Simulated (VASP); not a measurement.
## Shielding tensors and field gradients of SrHfO3

Wanted: the shieldings and field gradients at the nuclei of SrHfO3. The cell has space group Imma, a computed entry that need not be the common form of this compound. The start is a computed cell from the Materials Project.

Calculated with VASP 6.6.1; LDA; plane waves and PAW (Hf_sv_GW, Sr_sv, O), in the first sound run; inputs show where later runs differ.

### Step 1. Set-up

Symmetry: Imma, No. 74, orthorhombic system. The conventional cell has a = 5.769 Å, b = 8.118 Å, c = 5.793 Å, α = 90.00°, β = 90.00°, γ = 90.00°. Nearest to Hf lie 6 O at 2.07 Å. Nearest to Sr lie 12 O at 2.52 to 3.27 Å. Nearest to O lie 2 Hf at 2.07 Å and 4 Sr at 2.52 to 3.27 Å. Nearest to O lie 2 Hf at 2.07 Å and 4 Sr at 2.64 to 3.13 Å. Farther neighbours and most contacts between anions are not listed.

Coordinates:

```xyz
10
Lattice="-2.8843 4.0590 2.8963 2.8843 -4.0590 2.8963 2.8843 4.0590 -2.8963" Properties=species:S:1:pos:R:3 pbc="T T T"
Hf    0.0000    4.0590    0.0000
Hf    0.0000    0.0000    0.0000
Sr    0.0000    2.0295    2.9412
Sr    2.8843    2.0295   -0.0449
O     0.0000    2.0295    0.4220
O     2.8843    2.0295    2.4743
O    -1.4421    4.3779    1.4482
O     1.4421   -0.3189    1.4482
O     1.4421    3.7401   -1.4482
O     1.4421    4.3779    1.4482
```

### Step 2. Relaxation

The atoms are relaxed first inside the given cell, which is kept (ISIF = 2), since values at the nuclei depend on the positions.

INCAR reads:

```
SYSTEM = SrHfO3
PREC = Accurate
ENCUT = 520
EDIFF = 1E-06
NELM = 100
ISMEAR = 0
SIGMA = 0.05
LREAL = .FALSE.
ALGO = Normal
GGA = CA
NBANDS = 50
LASPH = .TRUE.
LWAVE = .FALSE.
LCHARG = .FALSE.
KPAR = 4
IBRION = 2
NSW = 60
ISIF = 2
EDIFFG = -0.01
```

POSCAR reads:

```
SrHfO3
1.0
   -2.8842796374      4.0589842039      2.8963334330
    2.8842796374     -4.0589842039      2.8963334330
    2.8842796374      4.0589842039     -2.8963334330
Hf Sr O
2 2 6
Direct
    0.5000000000      0.0000000000      0.5000000000
    0.0000000000      0.0000000000      0.0000000000
    0.7577445200      0.5077445200      0.2500000000
    0.2422554800      0.4922554800      0.7500000000
    0.3228499700      0.0728499700      0.2500000000
    0.6771500300      0.9271500300      0.7500000000
    0.7892805900      0.0000000000      0.2892805900
    0.2107194100      0.5000000000      0.2107194100
    0.2107194100      0.0000000000      0.7107194100
    0.7892805900      0.5000000000      0.7892805900
```

KPOINTS reads:

```
Automatic mesh
0
Gamma
5 5 5
0 0 0
```

PAW data sets: Hf_sv_GW, Sr_sv and O (PBE family, release 64).

Command:

```
$ mpirun -np 4 vasp_std
```

What it wrote:

```text
[banner, memory and clock lines left out]
running    4 mpi-ranks, on    1 nodes
 distrk:  each k-point on    1 cores,    4 groups
 distr:  one band on    1 cores,    1 groups

 POSCAR found type information on POSCAR HfSrO
 POSCAR found :  3 types and      10 ions
|                                                                             |
|               ----> ADVICE to this user running VASP <----                  |
|                                                                             |
|     You enforced a specific xc type in the INCAR file but a different       |
|     [... a line on the potential file left out ...]
|     I HOPE YOU KNOW WHAT YOU ARE DOING!                                     |
|                                                                             |

 LDA part: xc-table for (Slater(with rela. corr.)+CA(PZ))
 , standard interpolation
 POSCAR, INCAR and KPOINTS ok, starting setup
 FFT: planning ... GRIDC
 FFT: planning ... GRID_SOFT
 FFT: planning ... GRID
 WAVECAR not read
 entering main loop
       N       E                     dE             d eps       ncg     rms          rms(c)
DAV:   1     0.631774921555E+03    0.63177E+03   -0.44712E+04  2700   0.157E+03
DAV:   2    -0.655052750345E+02   -0.69728E+03   -0.67448E+03  3652   0.378E+02
DAV:   3    -0.113105991279E+03   -0.47601E+02   -0.47332E+02  3232   0.103E+02
DAV:   4    -0.115883390234E+03   -0.27774E+01   -0.27738E+01  4328   0.154E+01
DAV:   5    -0.115905986305E+03   -0.22596E-01   -0.22587E-01  3424   0.173E+00    0.124E+02
DAV:   6    -0.101027336363E+03    0.14879E+02   -0.76592E+01  3094   0.349E+01    0.972E+01
DAV:   7    -0.100462887635E+03    0.56445E+00   -0.77971E+00  3296   0.134E+01    0.749E+01
DAV:   8    -0.101066617959E+03   -0.60373E+00   -0.21280E+00  3452   0.740E+00    0.609E+01
DAV:   9    -0.100387503891E+03    0.67911E+00   -0.22480E+00  3164   0.745E+00    0.367E+01
DAV:  10    -0.100389520417E+03   -0.20165E-02   -0.92021E-02  4014   0.124E+00    0.198E+01
DAV:  11    -0.100386994967E+03    0.25255E-02   -0.58381E-03  3630   0.340E-01    0.137E+01
DAV:  12    -0.100386341741E+03    0.65323E-03   -0.20391E-03  3736   0.201E-01    0.668E+00
DAV:  13    -0.100386202689E+03    0.13905E-03   -0.10302E-03  4014   0.131E-01    0.240E+00
DAV:  14    -0.100386196812E+03    0.58771E-05   -0.64437E-05  3528   0.362E-02    0.101E+00
DAV:  15    -0.100386189272E+03    0.75399E-05   -0.29951E-05  3232   0.247E-02    0.179E-01
DAV:  16    -0.100386188913E+03    0.35880E-06   -0.50220E-06  3024   0.107E-02
   1 F= -.10038619E+03 E0= -.10038619E+03  d E =-.100386E+03
 curvature:   0.00 expect dE= 0.000E+00 dE for cont linesearch  0.000E+00
 trial: gam= 0.00000 g(F)=  0.327E-02 g(S)=  0.000E+00 ort = 0.000E+00 (trialstep = 0.100E+01)
 search vector abs. value=  0.327E-02
 bond charge predicted
       N       E                     dE             d eps       ncg     rms          rms(c)
DAV:   1    -0.100388112799E+03   -0.19235E-02   -0.85395E-01  2744   0.414E+00    0.209E-01
DAV:   2    -0.100389378865E+03   -0.12661E-02   -0.14713E-02  3232   0.518E-01    0.273E-01
DAV:   3    -0.100389352776E+03    0.26088E-04   -0.33102E-04  4124   0.598E-02    0.200E-01
DAV:   4    -0.100389250770E+03    0.10201E-03   -0.24752E-04  3246   0.914E-02    0.381E-02
DAV:   5    -0.100389257659E+03   -0.68886E-05   -0.69826E-05  3218   0.320E-02    0.299E-02
DAV:   6    -0.100389257406E+03    0.25284E-06   -0.17402E-06  2660   0.529E-03
   2 F= -.10038926E+03 E0= -.10038926E+03  d E =-.306849E-02
[...]
3 F= -.10039579E+03 E0= -.10039579E+03  d E =-.959719E-02
[...]
4 F= -.10039536E+03 E0= -.10039536E+03  d E =-.917223E-02
[...]
5 F= -.10039799E+03 E0= -.10039799E+03  d E =-.118001E-01
[...]
6 F= -.10039799E+03 E0= -.10039799E+03  d E =-.118053E-01
 curvature:  -3.16 expect dE=-0.256E-03 dE for cont linesearch -0.180E-06
 trial: gam= 0.02062 g(F)=  0.810E-04 g(S)=  0.000E+00 ort = 0.136E-04 (trialstep = 0.219E+01)
 search vector abs. value=  0.830E-04
 bond charge predicted
       N       E                     dE             d eps       ncg     rms          rms(c)
DAV:   1    -0.100397969383E+03    0.25541E-04   -0.91331E-02  2712   0.136E+00    0.706E-02
DAV:   2    -0.100398085140E+03   -0.11576E-03   -0.14556E-03  3240   0.164E-01    0.359E-02
DAV:   3    -0.100398079087E+03    0.60528E-05   -0.53982E-05  4002   0.270E-02    0.204E-02
DAV:   4    -0.100398075783E+03    0.33041E-05   -0.96588E-06  2974   0.166E-02    0.485E-03
DAV:   5    -0.100398075928E+03   -0.14536E-06   -0.21626E-06  2740   0.615E-03
   7 F= -.10039808E+03 E0= -.10039808E+03  d E =-.817455E-04
 trial-energy change:   -0.000082  1 .order   -0.000084   -0.000178    0.000010
 step:   2.0659(harm=  2.0659)  dis= 0.00224  next Energy=  -100.398078 (dE=-0.840E-04)
 reached required accuracy - stopping structural energy minimisation
```

Elapsed: 3.6 min, on 4 MPI ranks of AMD EPYC 9R45, shared host; peak memory 1.4 GiB; 13 min of CPU time.

The logs omit lines about the potential files and the build; timing stands in the text.

From OUTCAR (step 2):

```text
ion  position               nearest neighbor table
   1  0.500  0.000  0.500-   7 2.07   9 2.07  10 2.07   8 2.07   5 2.07   6 2.07   4 3.50   3 3.50
                             3 3.53   4 3.53   4 3.53   3 3.53   4 3.57   3 3.57
   2  0.000  0.000  0.000-   7 2.07   8 2.07   9 2.07  10 2.07   5 2.07   6 2.07   3 3.50   4 3.50
                             3 3.53   3 3.53   4 3.53   4 3.53   3 3.57   4 3.57
   3  0.758  0.508  0.250-   5 2.52   7 2.64   8 2.64   9 2.64  10 2.64   6 2.92   6 2.92   7 3.13
                            10 3.13   8 3.13   9 3.13   5 3.27   1 3.50   2 3.50   1 3.53   2 3.53
   4  0.242  0.492  0.750-   6 2.52   7 2.64   8 2.64   9 2.64  10 2.64   5 2.92   5 2.92   9 3.13
                            10 3.13   8 3.13   7 3.13   6 3.27   1 3.50   2 3.50   1 3.53   2 3.53
   5  0.323  0.073  0.250-   1 2.07   2 2.07   3 2.52   4 2.92   4 2.92   3 3.27
   6  0.677  0.927  0.750-   1 2.07   2 2.07   4 2.52   3 2.92   3 2.92   4 3.27
   7  0.789  0.000  0.289-   1 2.07   2 2.07   3 2.64   4 2.64   3 3.13   4 3.13
   8  0.211  0.500  0.211-   1 2.07   2 2.07   4 2.64   3 2.64   3 3.13   4 3.13
   9  0.211  0.000  0.711-   1 2.07   2 2.07   3 2.64   4 2.64   4 3.13   3 3.13
  10  0.789  0.500  0.789-   2 2.07   1 2.07   4 2.64   3 2.64   3 3.13   4 3.13

  LATTYP: Found a body centered orthorhombic cell.
 ALAT       =     5.7685592748
 B/A-ratio  =     1.0041791356
 C/A-ratio  =     1.4072783205

 Subroutine GETGRP returns: Found  8 space group operations
 (whereof  4 operations were pure point group operations)

The static configuration has the point symmetry C_2h.
 The point group associated with its full space group is D_2h.

 Found     27 irreducible k-points:

   k-points           NKPTS =     27   k-points in BZ     NKDIM =     27   number of bands    NBANDS=     50

   dimension x,y,z NGX =    48 NGY =   48 NGZ =   48
   dimension x,y,z NGXF=    96 NGYF=   96 NGZF=   96

   ENCUT  =  520.0 eV  38.22 Ry    6.18 a.u.  10.71 10.71 10.71*2*pi/ulx,y,z

   NELECT =      80.0000    total number of electrons

 k-points in reciprocal lattice and weights: Automatic mesh
   0.00000000  0.00000000  0.00000000       0.008
   0.20000000  0.00000000 -0.00000000       0.032
   0.40000000  0.00000000  0.00000000       0.032
   0.00000000  0.20000000 -0.00000000       0.032
   0.20000000  0.20000000  0.00000000       0.064
   0.40000000  0.20000000  0.00000000       0.064
  -0.40000000  0.20000000 -0.00000000       0.064
  -0.20000000  0.20000000  0.00000000       0.032
   0.00000000  0.40000000 -0.00000000       0.032
[...]
0.40000000 -0.40000000  0.40000000       0.016
  -0.40000000 -0.40000000  0.40000000       0.016

 average (electrostatic) potential at core
       1 -85.7221       2 -85.7221       3 -34.6051       4 -34.6051       5 -69.3577
       6 -69.3577       7 -69.4751       8 -69.4751       9 -69.4751      10 -69.4751

 E-fermi :   3.3926

 k-point     1 :       0.0000    0.0000    0.0000
  band No.  band energies     occupation
    ...
     36       2.7847      2.00000
     37       2.9435      2.00000
     38       2.9633      2.00000
     39       3.0420      2.00000
     40       3.0990      2.00000
     41       7.0362      0.00000
     42       7.2857      0.00000
     43       7.3986      0.00000
     44       8.1873      0.00000
     45       9.0416      0.00000
    ...

 k-point     2 :       0.2000    0.0000   -0.0000
  band No.  band energies     occupation
    ...
     36       2.7230      2.00000
     37       2.7925      2.00000
     38       2.9132      2.00000
     39       2.9736      2.00000
     40       2.9810      2.00000
     41       7.4442      0.00000
     42       7.6954      0.00000
     43       7.7604      0.00000
     44       8.6891      0.00000
     45       9.3862      0.00000
    ...

 k-point     3 :       0.4000    0.0000    0.0000
  band No.  band energies     occupation
    ...
     36       2.5903      2.00000
     37       2.6233      2.00000
     38       2.7627      2.00000
     39       2.8879      2.00000
     40       2.9240      2.00000
     41       8.3645      0.00000
     42       8.4763      0.00000
     43       8.6740      0.00000
     44       9.2826      0.00000
     45       9.3052      0.00000
    ...

  Total       -3.6143102     -3.9280609     -3.9223369      0.0000000     -0.0000000      0.0000000
  in kB      -42.6945782    -46.4008057    -46.3331896      0.0000000     -0.0000000      0.0000000
  external PRESSURE =     -45.1428579 kB  Pullay stress =       0.0000000 kB

  energy-cutoff  :      520.00
  volume of cell :      135.63
      direct lattice vectors                 reciprocal lattice vectors
    -2.884279637  4.058984204  2.896333433     0.000000000  0.123183529  0.172632058
     2.884279637 -4.058984204  2.896333433     0.173353510  0.000000000  0.172632058
     2.884279637  4.058984204 -2.896333433     0.173353510  0.123183529  0.000000000

 POSITION                                       TOTAL-FORCE (eV/Angst)
 -----------------------------------------------------------------------------------
      0.00000      4.05898      0.00000         0.000000      0.000000      0.000000
      0.00000      0.00000      0.00000         0.000000      0.000000      0.000000
      0.00000      2.02949      2.95807         0.000000     -0.000000      0.000014
      2.88428      2.02949     -0.06174         0.000000     -0.000000     -0.000014
      0.00000      2.02949      0.45695        -0.000000      0.000000     -0.001973
      2.88428      2.02949      2.43938        -0.000000     -0.000000      0.001973
     -1.44214      4.41218      1.44817        -0.000000      0.000290      0.000000
      1.44214     -0.35320      1.44817         0.000000     -0.000290      0.000000
      1.44214      3.70579     -1.44817         0.000000     -0.000290      0.000000
      1.44214      4.41218      1.44817        -0.000000      0.000290      0.000000
 -----------------------------------------------------------------------------------
    total drift:                                0.000000      0.000000     -0.000000

  FREE ENERGIE OF THE ION-ELECTRON SYSTEM (eV)
  ---------------------------------------------------
  free  energy   TOTEN  =      -100.3980759284 eV

  energy  without entropy=     -100.3980759284  energy(sigma->0) =     -100.39807593

 reached required accuracy - stopping structural energy minimisation

[... 3 further parts left out ...]
```

CONTCAR:

```
SrHfO3
   1.00000000000000
    -2.8842796374000002    4.0589842038999997    2.8963334330000001
     2.8842796374000002   -4.0589842038999997    2.8963334330000001
     2.8842796374000002    4.0589842038999997   -2.8963334330000001
  Hf              Sr              O
     2     2     6
Direct
     0.5000000000000000    0.0000000000000000    0.5000000000000000
     0.0000000000000000    0.0000000000000000    0.0000000000000000
     0.7606584089658555    0.5106584089658555    0.2500000000000000
     0.2393415910341447    0.4893415910341446    0.7500000000000000
     0.3288842511602981    0.0788842511602981    0.2500000000000000
     0.6711157488397018    0.9211157488397018    0.7500000000000000
     0.7935082045556558    0.0000000000000000    0.2935082045556558
     0.2064917954443442    0.5000000000000000    0.2064917954443442
     0.2064917954443442    0.0000000000000000    0.7064917954443442
     0.7935082045556558    0.5000000000000000    0.7935082045556558
```

The PAW data sets were made with PBE, though LDA sets exist; this is a small mismatch. The run keeps the 8 symmetry operations of its start, so it cannot find a distortion of lower symmetry.

Step by step:

```
step  energy less that of the first step (eV)  largest force (eV/Å)
   1                                   0.0000                0.1055
   2                                  -0.0031                0.0900
   3                                  -0.0096                0.0560
   4                                  -0.0092                0.0723
   5                                  -0.0118                0.0214
   6                                  -0.0118                0.0204
   7                                  -0.0119                0.0020
```

The atoms that moved most (Å):

```
atom     dx      dy      dz  length
  O5  0.000   0.000   0.035   0.035
  O6  0.000   0.000  -0.035   0.035
 O10  0.000   0.034   0.000   0.034
  O7  0.000   0.034   0.000   0.034
  O9  0.000  -0.034   0.000   0.034
  O8  0.000  -0.034   0.000   0.034
 Sr4  0.000   0.000  -0.017   0.017
 Sr3  0.000   0.000   0.017   0.017
```

The relaxed structure:

```xyz
10
Lattice="-2.8843 4.0590 2.8963 2.8843 -4.0590 2.8963 2.8843 4.0590 -2.8963" Properties=species:S:1:pos:R:3 pbc="T T T"
Hf    0.0000    4.0590    0.0000
Hf    0.0000    0.0000    0.0000
Sr    0.0000    2.0295    2.9581
Sr    2.8843    2.0295   -0.0617
O     0.0000    2.0295    0.4570
O     2.8843    2.0295    2.4394
O    -1.4421    4.4122    1.4482
O     1.4421   -0.3532    1.4482
O     1.4421    3.7058   -1.4482
O     1.4421    4.4122    1.4482
```

This step gave:

| Item | Value |
| --- | --- |
| free energy (TOTEN) | -100.3981 eV |
| Fermi energy | 3.393 eV |
| pressure | -4.514 GPa |

At LDA, with these data sets, the largest force is down to 0.0020 eV/Å.

[end of part 1 of 5]

[Lines on the potential files, build, host, timing and source positions are cut from VASP's logs without a mark.]

[Logs are printed without paths, hosts, clocks, repeated set-up lines and the standing remarks that a program may print on its own settings, such as how far it seeks lower states.]

[Hosts, paths, dates, database ids (printed as entryN), source tags and the programs' standing remarks are cut or masked in the printed files.]
